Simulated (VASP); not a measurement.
# YIn (C2) in VASP: single point with PBEsol

Aim: the single point of YIn with PBEsol.

All numbers are computed with VASP 6.6.1; they aren't measurements. Logs are shortened: lines on timing, memory, paths and dates and some standing lists are left out, and cuts for length are marked.

## (1) The cell of the first run

The structure is monoclinic, space group C2 (No. 5). The conventional cell has a = 5.395 Å, b = 4.793 Å, c = 3.901 Å, α = 90.00°, β = 92.21°, γ = 90.00°. Within 4.0 Å of Y (site symmetry 2) lie 8 In at 3.05 to 3.39 Å and 6 Y at 3.61 to 3.90 Å. In (site symmetry 2) has 8 Y at 3.05 to 3.39 Å and 6 In at 3.61 to 3.90 Å within 4.0 Å.

## (2) Single point, PBEsol (strained and its atoms moved)

The input, INCAR:

```
SYSTEM = YIn
ALGO     = Normal         ! electronic algorithm
EDIFF    = 1E-6           ! SCF threshold, eV
ENCUT    = 520            ! plane-wave cutoff, eV
GGA      = PS             ! functional
ISIF     = 2              ! what is computed and relaxed
ISMEAR   = 0              ! smearing method
LASPH    = .TRUE.         ! aspherical terms in the spheres
LCHARG   = .TRUE.         ! write CHGCAR
LELF     = .TRUE.         ! ELF
LREAL    = .FALSE.        ! projectors in reciprocal space
LVHAR    = .TRUE.       
LWAVE    = .FALSE.        ! write WAVECAR
NBANDS   = 19             ! bands
NELM     = 100            ! most SCF steps
PREC     = Accurate       ! precision mode
SIGMA    = 0.1            ! smearing width, eV
```

The input, KPOINTS:

```
k-points
0
G
  10 10 10
  0 0 0
```

The input, POSCAR:

```
YIn
1.0
    3.6019833462     -0.2125461008      0.0482833892
   -0.2125461008      3.6019833462     -0.0482833892
    0.0571773153     -0.0571773153      3.8998872294
Y In
1 1
Direct
    0.0059883112      0.0059883112      0.0000000000
    0.4940116888      0.4940116888      0.5000000000
```

Potentials or basis: VASP PAW PBE potentials, release 64 (Y_sv, In_d).

Run with:

```
$ cat potpaw_PBE.64/Y_sv/POTCAR potpaw_PBE.64/In_d/POTCAR > POTCAR
$ mpirun -np 1 vasp_std > vasp.out
```

OUTCAR:

```text
SYSTEM = YIn
   EDIFF = 1E-6
   ENCUT = 520
   GGA = PS
   ISIF = 2
   ISMEAR = 0
   LASPH = .TRUE.
   LREAL = .FALSE.
   NELM = 100
   PREC = Accurate

 ion  position               nearest neighbor table
   1  0.006  0.006  0.000-   2 3.05   2 3.05   2 3.13   2 3.13   2 3.27   2 3.27   2 3.39   2 3.39

   2  0.494  0.494  0.500-   1 3.05   1 3.05   1 3.13   1 3.13   1 3.27   1 3.27   1 3.39   1 3.39

  LATTYP: Found a base centered monoclinic cell.
 ALAT       =     5.3954235188
 B/A-ratio  =     0.8884173976
 C/A-ratio  =     0.7229692754
 COS(beta)  =    -0.0386204558

  Lattice vectors:

 A1 = (  -0.2125461008,   3.6019833462,  -0.0482833892)
 A2 = (  -3.6019833462,   0.2125461008,  -0.0482833892)
 A3 = (   0.0571773153,  -0.0571773153,   3.8998872294)

Analysis of symmetry for initial positions (statically):
=====================================================================
 Subroutine PRICEL returns:
 Original cell was already a primitive cell.

 Routine SETGRP: Setting up the symmetry group for a
 base centered monoclinic supercell.

 Subroutine GETGRP returns: Found  2 space group operations
 (whereof  2 operations were pure point group operations)
 out of a pool of  4 trial point group operations.

The static configuration has the point symmetry C_2 .

Analysis of symmetry for dynamics (positions and initial velocities):
=====================================================================
 Subroutine PRICEL returns:
 Original cell was already a primitive cell.

 Routine SETGRP: Setting up the symmetry group for a
 base centered monoclinic supercell.

 Subroutine GETGRP returns: Found  2 space group operations
 (whereof  2 operations were pure point group operations)
 out of a pool of  4 trial point group operations.

The dynamic configuration has the point symmetry C_2 .

 Subroutine INISYM returns: Found  2 space group operations
 (whereof  2 operations are pure point group operations),
 and found     1 'primitive' translations

----------------------------------------------------------------------------------------

                                     Primitive cell

  volume of cell :      50.4033

  direct lattice vectors                    reciprocal lattice vectors
     3.601983346 -0.212546101  0.048283389     0.278643549  0.016390679 -0.003844961
    -0.212546101  3.601983346 -0.048283389     0.016390679  0.278643549  0.003844961
     0.057177315 -0.057177315  3.899887229    -0.003246878  0.003246878  0.256512878

[... 74 lines left out ...]
   PREC   = accura    normal or accurate (medium, high low for compatibility)
   ISTART =      0    job   : 0-new  1-cont  2-samecut
   ICHARG =      2    charge: 1-file 2-atom 10-const
   ISPIN  =      1    spin polarized calculation?
   LNONCOLLINEAR =      F non collinear calculations
   LSORBIT =      F    spin-orbit coupling
   LASPH  =      T    aspherical Exc in radial PAW
   ENCUT  =  520.0 eV  38.22 Ry    6.18 a.u.   6.71  6.71  7.25*2*pi/ulx,y,z
   NELM   =    100;   NELMIN=  2; NELMDL= -5     # of ELM steps
   EDIFF  = 0.1E-05   stopping-criterion for ELM
   LREAL  =      F    real-space projection
[... 7 lines left out ...]
   TEBEG  =    0.0;   TEEND  =   0.0 temperature during run
   PSTRESS=    0.0 pullay stress
   NELECT =      24.0000    total number of electrons
   NUPDOWN=      -1.0000    fix difference up-down
   EMIN   =  10.00;   EMAX   =-10.00  energy-range for DOS
   EFERMI =   0.00;   METHOD = LEGACY
   ISMEAR =     0;   SIGMA  =   0.10  broadening in eV -4-tet -1-fermi 0-gaus
   EFERMI_NEDOS =   21; number of points for ismear=-14 and -15
   IALGO  =     38    algorithm
   IMIX   =      4    mixing-type and parameters
     AMIX     =   0.40;   BMIX     =  1.00
     AMIX_MAG =   1.60;   BMIX_MAG =  1.00
  volume/ion in A,a.u.               =      25.20       170.07
  Fermi-wavevector in a.u.,A,eV,Ry     =   1.278377  2.415781 22.235273  1.634246
  Thomas-Fermi vector in A             =   2.410923
   LORBIT       =      0    0 simple, 1 ext, 2 COOP (PROOUT), +10 PAW based schemes
   GGA     = PS    functional components
   LHFCALC =     F    Hartree Fock is set to
   AEXX    =    0.0000 exact exchange contribution
   IVDW    =     0    specifies the selected vdW correction
   LEPSILON=     F    determine dielectric tensor
   LRPA    =     F    only Hartree local field effects (RPA)
 non-spin polarized calculation
 Gauss-broadening in eV      SIGMA  =   0.10
  energy-cutoff  :      520.00
  volume of cell :       50.40
 maximum number of plane-waves:      1371
   NGX = 13   NGY = 13   NGZ = 15

 number of electron      24.0000002 magnetization

 Free energy of the ion-electron system (eV)
  ---------------------------------------------------
  ext. energy  EPLUGINS =         0.00000000
  ---------------------------------------------------
  free energy    TOTEN  =       -10.78807137 eV

  energy without entropy =      -10.78245962  energy(sigma->0) =      -10.78526550

 E-fermi :   6.1844     XC(G=0): -10.6165

 val. band max:        6.1681650075   @ k =   0.5000   0.5000   0.0000
 cond. band min:       6.1993714038   @ k =  -0.1000   0.1000   0.4000
 fundamental gap:      0.0312063964
 Fermi energy:         6.1843911315

 k-point     1 :       0.0000    0.0000    0.0000
  band No.  band energies     occupation
      1     -36.4517      2.00000
      2     -16.4575      2.00000
      3     -16.3846      2.00000
      4     -16.3422      2.00000
      5      -8.1594      2.00000
      6      -8.1283      2.00000
[... 505 lines left out ...]
      6      -8.1039      2.00000
[... 11 lines left out ...]
     18      13.3262      0.00000
     19      13.9382      0.00000

 [... further k-points ...]

------------------------ aborting loop because EDIFF is reached ----------------------------------------

  FORCE on cell =-STRESS in cart. coord.  units (eV):
  Direction    XX          YY          ZZ          XY          YZ          ZX
  --------------------------------------------------------------------------------------
  -------------------------------------------------------------------------------------
  Total        0.5158503      0.5158503      0.5410324      1.9023808      0.1809394     -0.1809394
  in kB       16.3973954     16.3973954     17.1978614     60.4712072      5.7515435     -5.7515421
  external PRESSURE =      16.6642174 kB  Pullay stress =       0.0000000 kB

 VOLUME and BASIS-vectors are now :
 -----------------------------------------------------------------------------
  energy-cutoff  :      520.00
  volume of cell :       50.40
      direct lattice vectors                 reciprocal lattice vectors
     3.601983346 -0.212546101  0.048283389     0.278643549  0.016390679 -0.003844961
    -0.212546101  3.601983346 -0.048283389     0.016390679  0.278643549  0.003844961
     0.057177315 -0.057177315  3.899887229    -0.003246878  0.003246878  0.256512878

 POSITION                                       TOTAL-FORCE (eV/Angst)
 -----------------------------------------------------------------------------------
      0.02030      0.02030      0.00000        -0.199723     -0.199723     -0.000000
      1.70301      1.64583      1.94994         0.199723      0.199723      0.000000
 -----------------------------------------------------------------------------------
    total drift:                               -0.000433     -0.000433     -0.000000

  FREE ENERGIE OF THE ION-ELECTRON SYSTEM (eV)
  ---------------------------------------------------
  free  energy   TOTEN  =       -10.7880713691 eV

  energy  without entropy=      -10.7824596228  energy(sigma->0) =      -10.78526550
```

OSZICAR:

```text
N       E                     dE             d eps       ncg     rms          rms(c)
DAV:   1     0.163279415711E+03    0.16328E+03   -0.12313E+04 10758   0.154E+03
DAV:   2    -0.617143099886E+00   -0.16390E+03   -0.15965E+03 10908   0.359E+02
DAV:   3    -0.108796796162E+02   -0.10263E+02   -0.10125E+02 13908   0.861E+01
DAV:   4    -0.112724782027E+02   -0.39280E+00   -0.39005E+00 15899   0.140E+01
DAV:   5    -0.112813717918E+02   -0.88936E-02   -0.88744E-02 13429   0.191E+00    0.273E+01
DAV:   6    -0.108629453294E+02    0.41843E+00   -0.52336E-01 12319   0.601E+00    0.175E+01
DAV:   7    -0.108066446138E+02    0.56301E-01   -0.64835E-01 15106   0.652E+00    0.272E+00
DAV:   8    -0.107892582496E+02    0.17386E-01   -0.14474E-01 11780   0.287E+00    0.745E-01
DAV:   9    -0.107880521532E+02    0.12061E-02   -0.10054E-02 12619   0.606E-01    0.147E-01
DAV:  10    -0.107880689812E+02   -0.16828E-04   -0.38922E-04 13127   0.164E-01    0.167E-01
DAV:  11    -0.107880734161E+02   -0.44349E-05   -0.71251E-05 16271   0.617E-02    0.474E-02
DAV:  12    -0.107880708360E+02    0.25801E-05   -0.87615E-06 11765   0.255E-02    0.154E-02
DAV:  13    -0.107880713691E+02   -0.53311E-06   -0.57850E-07  7387   0.550E-03
   1 F= -.10788071E+02 E0= -.10785265E+02  d E =-.561175E-02
```

It took 3.2 min on 1 thread of Intel Xeon Platinum 8259CL at 2.50GHz (Skylake/Cascade Lake), shared host; peak memory 0.41 GiB.

What came out:

```
Free energy            : -10.7881 eV
Pressure               : 1.7 GPa
Largest force          : 0.282 eV/Å
Band gap on the k mesh : zero (bands 12 and 13 overlap by 2.50 eV)
```

Forces in eV/Å, atoms in the order of the input:
```
Y   -0.200 -0.200  0.000
In   0.200  0.200  0.000
```

Caveat: the cell differs from its parent crystal (strained and its atoms moved); the PAW data sets were made with another functional, which shifts forces and pressure a little; spin-orbit coupling is left out, which moves the levels of the heavy elements.
